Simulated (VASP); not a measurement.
# YMg3 (P4/mmm) in VASP: further runs

Runs on YMg3. Level: r2SCAN. Tasks: single point.

Program: VASP 6.6.1. These are calculated values, not measurements. Logs are shortened: lines on timing, memory, paths and dates and some standing lists are left out, and cuts for length are marked.

## Step 1: The cell of the first run

The structure is tetragonal, space group P4/mmm (No. 123). Conventional cell: a = 4.745 Å, b = 4.745 Å, c = 4.508 Å, α = 90.00°, β = 90.00°, γ = 90.00°. Y (site symmetry 4/mmm) has 12 Mg at 3.27 to 3.36 Å within 4.3 Å. Mg (site symmetry mmm) has 4 Y at 3.27 Å and 8 Mg at 3.27 to 3.36 Å within 4.3 Å. Mg (site symmetry 4/mmm) has 8 Mg at 3.27 Å and 4 Y at 3.36 Å within 4.3 Å.

## Step 2: Single point, r2SCAN

Contents of POSCAR:

```
YMg3
1.0
    4.7449869281      0.0000000000      0.0000000000
    0.0000000000      4.7449869281      0.0000000000
    0.0000000000      0.0000000000      4.5078869081
Y Mg
1 3
Direct
    0.0000000000      0.0000000000      0.5000000000
    0.0000000000      0.5000000000      0.0000000000
    0.5000000000      0.0000000000      0.0000000000
    0.5000000000      0.5000000000      0.5000000000
```

Contents of INCAR.step1:

```
PREC = Accurate
ENCUT = 520
ISMEAR = 0
SIGMA = 0.1
LREAL = F
LASPH = T
NELM = 60
NBANDS = 16
GGA = PE
ALGO = Normal
EDIFF = 1E-4
LWAVE = T
LCHARG = F
```

Contents of INCAR.step2:

```
PREC = Accurate
ENCUT = 520
EDIFF = 1E-7
ISMEAR = 0
SIGMA = 0.1
LREAL = F
LASPH = T
NELM = 60
ALGO = Normal
ISIF = 2
LWAVE = F
LCHARG = F
METAGGA = R2SCAN
LMIXTAU = T
NBANDS = 16
ISTART = 1
```

Contents of KPOINTS:

```
Automatic mesh
0
Gamma
  10 10 10
```

Potentials or basis: VASP PAW PBE potentials, release 64 (Y_sv, Mg).

On the command line:

```console
$ cat potpaw_PBE.64/Y_sv/POTCAR potpaw_PBE.64/Mg/POTCAR > POTCAR
$ cp INCAR.step1 INCAR
$ mpirun -np 1 vasp_std > vasp.out
$ cp INCAR.step2 INCAR
$ mpirun -np 1 vasp_std > vasp.out
```

OUTCAR:

```text
PREC = Accurate
   ENCUT = 520
   EDIFF = 1E-7
   ISMEAR = 0
   LREAL = F
   LASPH = T
   NELM = 60
   ISIF = 2
   METAGGA = R2SCAN
   ISTART = 1

 ion  position               nearest neighbor table
   1  0.000  0.000  0.500-   2 3.27   3 3.27   2 3.27   3 3.27   2 3.27   2 3.27   3 3.27   3 3.27
                             4 3.36   4 3.36   4 3.36   4 3.36
   2  0.000  0.500  0.000-   1 3.27   4 3.27   1 3.27   4 3.27   1 3.27   1 3.27   4 3.27   4 3.27
                             3 3.36   3 3.36   3 3.36   3 3.36
   3  0.500  0.000  0.000-   1 3.27   4 3.27   1 3.27   4 3.27   4 3.27   4 3.27   1 3.27   1 3.27
                             2 3.36   2 3.36   2 3.36   2 3.36
   4  0.500  0.500  0.500-   2 3.27   3 3.27   2 3.27   3 3.27   3 3.27   3 3.27   2 3.27   2 3.27
                             1 3.36   1 3.36   1 3.36   1 3.36

  LATTYP: Found a simple tetragonal cell.
 ALAT       =     4.7449869281
 C/A-ratio  =     0.9500314704

  Lattice vectors:

 A1 = (   4.7449869281,   0.0000000000,   0.0000000000)
 A2 = (   0.0000000000,   4.7449869281,   0.0000000000)
 A3 = (   0.0000000000,   0.0000000000,   4.5078869081)

Analysis of symmetry for initial positions (statically):
=====================================================================
 Subroutine PRICEL returns:
 Original cell was already a primitive cell.

 Routine SETGRP: Setting up the symmetry group for a
 simple tetragonal supercell.

 Subroutine GETGRP returns: Found 16 space group operations
 (whereof 16 operations were pure point group operations)
 out of a pool of 16 trial point group operations.

The static configuration has the point symmetry D_4h.

Analysis of symmetry for dynamics (positions and initial velocities):
=====================================================================
 Subroutine PRICEL returns:
 Original cell was already a primitive cell.

 Routine SETGRP: Setting up the symmetry group for a
 simple tetragonal supercell.

 Subroutine GETGRP returns: Found 16 space group operations
 (whereof 16 operations were pure point group operations)
 out of a pool of 16 trial point group operations.

The dynamic configuration has the point symmetry D_4h.

 Subroutine INISYM returns: Found 16 space group operations
 (whereof 16 operations are pure point group operations),
 and found     1 'primitive' translations

----------------------------------------------------------------------------------------

                                     Primitive cell

  volume of cell :     101.4946

  direct lattice vectors                    reciprocal lattice vectors
     4.744986928  0.000000000  0.000000000     0.210748737  0.000000000  0.000000000
     0.000000000  4.744986928  0.000000000     0.000000000  0.210748737  0.000000000
     0.000000000  0.000000000  4.507886908     0.000000000  0.000000000  0.221833427

  length of vectors
     4.744986928  4.744986928  4.507886908     0.210748737  0.210748737  0.221833427

  position of ions in fractional coordinates (direct lattice)
     0.000000000  0.000000000  0.500000000
     0.000000000  0.500000000  0.000000000
     0.500000000  0.000000000  0.000000000
     0.500000000  0.500000000  0.500000000

  ion indices of the primitive-cell ions
   primitive index   ion index
                 1           1
                 2           2
                 3           3
                 4           4

----------------------------------------------------------------------------------------

 KPOINTS: Automatic mesh

Automatic generation of k-mesh.
 Grid dimensions read from file:
 generate k-points for:   10   10   10

 Generating k-lattice:

  Cartesian coordinates                     Fractional coordinates (reciprocal lattice)
     0.021074874  0.000000000  0.000000000     0.100000000  0.000000000  0.000000000
     0.000000000  0.021074874  0.000000000     0.000000000  0.100000000  0.000000000
     0.000000000  0.000000000  0.022183343     0.000000000  0.000000000  0.100000000

  Length of vectors
     0.021074874  0.021074874  0.022183343

  Shift w.r.t. Gamma in fractional coordinates (k-lattice)
     0.000000000  0.000000000  0.000000000

 Subroutine IBZKPT returns following result:
 ===========================================

 Found    126 irreducible k-points:

 Following reciprocal coordinates:
            Coordinates               Weight
  0.000000  0.000000  0.000000      1.000000
  0.100000  0.000000  0.000000      4.000000
  0.200000  0.000000  0.000000      4.000000
  0.300000  0.000000  0.000000      4.000000
  0.400000  0.000000  0.000000      4.000000
  0.500000  0.000000  0.000000      2.000000
[... 16 lines left out ...]
  0.100000  0.000000  0.100000      8.000000
  0.200000  0.000000  0.100000      8.000000
 [... further k-points ...]
   k-points           NKPTS =    126   k-points in BZ     NKDIM =    126   number of bands    NBANDS=     16
   number of dos      NEDOS =    301   number of ions     NIONS =      4
   total plane-waves  NPLWV =  46656
   dimension x,y,z NGX =    36 NGY =   36 NGZ =   36
   dimension x,y,z NGXF=    72 NGYF=   72 NGZF=   72
   ions per type =               1   3
   NGX,Y,Z   is equivalent  to a cutoff of  12.61, 12.61, 13.28 a.u.
   NGXF,Y,Z  is equivalent  to a cutoff of  25.23, 25.23, 26.55 a.u.
 SYSTEM =  unknown system
   PREC   = accura    normal or accurate (medium, high low for compatibility)
   ISTART =      1    job   : 0-new  1-cont  2-samecut
   ICHARG =      0    charge: 1-file 2-atom 10-const
   ISPIN  =      1    spin polarized calculation?
   LNONCOLLINEAR =      F non collinear calculations
   LSORBIT =      F    spin-orbit coupling
   LASPH  =      T    aspherical Exc in radial PAW
   ENCUT  =  520.0 eV  38.22 Ry    6.18 a.u.   8.82  8.82  8.38*2*pi/ulx,y,z
   NELM   =     60;   NELMIN=  2; NELMDL=  0     # of ELM steps
   EDIFF  = 0.1E-06   stopping-criterion for ELM
   LREAL  =      F    real-space projection
   EDIFFG = 0.1E-05   stopping-criterion for IOM
   NSW    =      0    number of steps for IOM
   IBRION =     -1    ionic relax: 0-MD 1-quasi-New 2-CG
   NFREE  =      0    steps in history (QN), initial steepest desc. (CG)
   ISIF   =      2    stress and relaxation
   ISYM   =      2    0-nonsym 1-usesym 2-fastsym
   POTIM  = 0.5000    time-step for ionic-motion
   TEBEG  =    0.0;   TEEND  =   0.0 temperature during run
   PSTRESS=    0.0 pullay stress
   NELECT =      17.0000    total number of electrons
   NUPDOWN=      -1.0000    fix difference up-down
   EMIN   =  10.00;   EMAX   =-10.00  energy-range for DOS
   EFERMI =   0.00;   METHOD = LEGACY
   ISMEAR =     0;   SIGMA  =   0.10  broadening in eV -4-tet -1-fermi 0-gaus
   EFERMI_NEDOS =   21; number of points for ismear=-14 and -15
   IALGO  =     38    algorithm
   IMIX   =      4    mixing-type and parameters
     AMIX     =   0.40;   BMIX     =  1.00
     AMIX_MAG =   1.60;   BMIX_MAG =  1.00
  volume/ion in A,a.u.               =      25.37       171.23
  Fermi-wavevector in a.u.,A,eV,Ry     =   0.902423  1.705332 11.080138  0.814367
  Thomas-Fermi vector in A             =   2.025625
   LORBIT       =      0    0 simple, 1 ext, 2 COOP (PROOUT), +10 PAW based schemes
   METAGGA = R2SCAN    functional components
   LHFCALC =     F    Hartree Fock is set to
   AEXX    =    0.0000 exact exchange contribution
   IVDW    =     0    specifies the selected vdW correction
   LEPSILON=     F    determine dielectric tensor
   LRPA    =     F    only Hartree local field effects (RPA)
 non-spin polarized calculation
 Gauss-broadening in eV      SIGMA  =   0.10
  energy-cutoff  :      520.00
  volume of cell :      101.49
 maximum number of plane-waves:      2760
 NGX is ok and might be reduce to    36
   NGX = 17   NGY = 17   NGZ = 17

 number of electron      17.0000002 magnetization

 Free energy of the ion-electron system (eV)
  ---------------------------------------------------
  ext. energy  EPLUGINS =         0.00000000
  ---------------------------------------------------
  free energy    TOTEN  =       -33.04069324 eV

  energy without entropy =      -33.02713864  energy(sigma->0) =      -33.03391594

 E-fermi :   2.5329     XC(G=0):  -9.3703

 val. band max:        2.5293974191   @ k =   0.2000   0.2000   0.0000
 cond. band min:       2.5370087846   @ k =   0.5000   0.0000   0.1000
 fundamental gap:      0.0076113655
 Fermi energy:         2.5329216701

 k-point     1 :       0.0000    0.0000    0.0000
  band No.  band energies     occupation
      1     -41.7665      2.00000
      2     -21.1083      2.00000
      3     -21.1083      2.00000
      4     -21.0839      2.00000
      5      -3.8994      2.00000
      6       1.5174      2.00000
[... 8 lines left out ...]
     15       8.9054      0.00000
     16       8.9054      0.00000

 k-point     2 :       0.1000    0.0000    0.0000
  band No.  band energies     occupation
      1     -41.7664      2.00000
      2     -21.1103      2.00000
      3     -21.1081      2.00000
      4     -21.0837      2.00000
      5      -3.8212      2.00000
      6       1.2008      2.00000
[... 8 lines left out ...]
     15       8.1842      0.00000
     16       8.9568      0.00000

 k-point     3 :       0.2000    0.0000    0.0000
  band No.  band energies     occupation
      1     -41.7663      2.00000
      2     -21.1157      2.00000
      3     -21.1077      2.00000
      4     -21.0834      2.00000
      5      -3.5888      2.00000
      6       0.4271      2.00000
[... 8 lines left out ...]
     15       7.3684      0.00000
     16       8.9167      0.00000
[... 362 lines left out ...]
 k-point    23 :       0.1000    0.0000    0.1000
  band No.  band energies     occupation
      1     -41.7663      2.00000
      2     -21.1100      2.00000
      3     -21.1078      2.00000
      4     -21.0872      2.00000
      5      -3.7351      2.00000
      6       1.2449      2.00000
[... 8 lines left out ...]
     15       8.1982      0.00000
     16       8.6802      0.00000

 k-point    24 :       0.2000    0.0000    0.1000
  band No.  band energies     occupation
      1     -41.7662      2.00000
      2     -21.1154      2.00000
      3     -21.1074      2.00000
      4     -21.0868      2.00000
      5      -3.5041      2.00000
      6       0.4888      2.00000
[... 8 lines left out ...]
     15       7.5499      0.00000
     16       8.7714      0.00000

 [... further k-points ...]

------------------------ aborting loop because EDIFF is reached ----------------------------------------

  FORCE on cell =-STRESS in cart. coord.  units (eV):
  Direction    XX          YY          ZZ          XY          YZ          ZX
  --------------------------------------------------------------------------------------
  -------------------------------------------------------------------------------------
  Total       -0.1111726     -0.1111726     -0.1116961      0.0000000     -0.0000000     -0.0000000
  in kB       -1.7549528     -1.7549528     -1.7632166      0.0000000     -0.0000000     -0.0000000
  external PRESSURE =      -1.7577074 kB  Pullay stress =       0.0000000 kB

 VOLUME and BASIS-vectors are now :
 -----------------------------------------------------------------------------
  energy-cutoff  :      520.00
  volume of cell :      101.49
      direct lattice vectors                 reciprocal lattice vectors
     4.744986928  0.000000000  0.000000000     0.210748737  0.000000000  0.000000000
     0.000000000  4.744986928  0.000000000     0.000000000  0.210748737  0.000000000
     0.000000000  0.000000000  4.507886908     0.000000000  0.000000000  0.221833427

 POSITION                                       TOTAL-FORCE (eV/Angst)
 -----------------------------------------------------------------------------------
      0.00000      0.00000      2.25394         0.000000      0.000000      0.000000
      0.00000      2.37249      0.00000         0.000000      0.000000      0.000000
      2.37249      0.00000      0.00000         0.000000      0.000000      0.000000
      2.37249      2.37249      2.25394         0.000000      0.000000      0.000000
 -----------------------------------------------------------------------------------
    total drift:                                0.000000     -0.000000      0.000000

  FREE ENERGIE OF THE ION-ELECTRON SYSTEM (eV)
  ---------------------------------------------------
  free  energy   TOTEN  =       -33.0406932447 eV

  energy  without entropy=      -33.0271386427  energy(sigma->0) =      -33.03391594
```

Wall time 19 min (1 thread of Intel Xeon 8259CL, shared host); peak memory 0.4 GiB.

What came out:

* Free energy: -33.0407 eV
* Pressure: -0.2 GPa
* Band gap on the k mesh: zero (an odd number of electrons rules out a gap without spin polarisation)

Levels at points of the mesh, in eV from the Fermi level:
```tsv
k point	band 4	band 5	band 6	band 7	band 8	band 9	band 10	band 11	band 12	band 13
(0.00, 0.00, 0.00)	-23.62	-6.43	-1.02	-0.76	0.30	0.30	0.98	1.93	2.13	2.13
(0.50, 0.00, 0.00)	-23.62	-4.67	-4.48	-0.29	-0.11	0.35	2.36	2.43	2.66	2.67
(0.50, 0.50, 0.00)	-23.61	-3.65	-2.73	-2.73	-2.43	0.96	0.96	2.43	2.98	3.01
(0.00, 0.00, 0.50)	-23.64	-4.45	-4.32	-0.33	-0.08	-0.08	2.27	2.54	2.54	2.77
(0.50, 0.00, 0.50)	-23.64	-3.50	-2.56	-2.49	-2.35	0.57	0.72	2.60	2.61	3.07
(0.50, 0.50, 0.50)	-23.65	-2.09	-2.09	-2.01	-1.54	-0.79	-0.79	-0.66	1.49	3.13
```

Caveat: the PAW data sets were made with another functional, which shifts forces and pressure a little.

(Continued in part 2 of 2.)
